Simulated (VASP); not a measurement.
NbRh, 2 atoms in the cell. Symmetry: P4/mmm, No. 123, tetragonal system. The conventional cell has a = 2.842 Å, b = 2.842 Å, c = 3.809 Å, α = 90.00°, β = 90.00°, γ = 90.00°. Rh (site symmetry 4/mmm) has 8 Nb at 2.77 Å and 4 Rh at 2.84 Å as nearest neighbours. Nb (site symmetry 4/mmm) has 8 Rh at 2.77 Å and 4 Nb at 2.84 Å as nearest neighbours. 

| Property | Result |
| --- | --- |
| Program | VASP 6.6.1 |
| Task | single point |
| Functional | PBE |
| Potentials or basis | VASP PAW PBE potentials, release 64 (Rh_pv, Nb_sv) |
| Cutoff | 520 eV |
| k mesh | 9 × 9 × 7 |
| Occupations | gaussian, width 0.013 eV |
| Spin | no spin polarisation |
| Further INCAR settings | ALGO = Fast; EDIFF = 1e-06; NBANDS = 21 |

Potentials or basis: VASP PAW PBE potentials, release 64 (Rh_pv, Nb_sv).

Run with:

```sh
$ cat potpaw_PBE.64/Rh_pv/POTCAR potpaw_PBE.64/Nb_sv/POTCAR > POTCAR
$ mpirun -np 1 vasp_std > vasp.out
```

Hardware: 1 thread of Intel(R) Xeon(R) 6975P-C (Granite Rapids), with other jobs on the host.

Task: How long does it take, and how much memory?

Result: It took 22 s on 1 thread of Intel(R) Xeon(R) 6975P-C (Granite Rapids) (shared host), peak memory 0.16 GiB. Counts: scf iterations 19, k points 60.
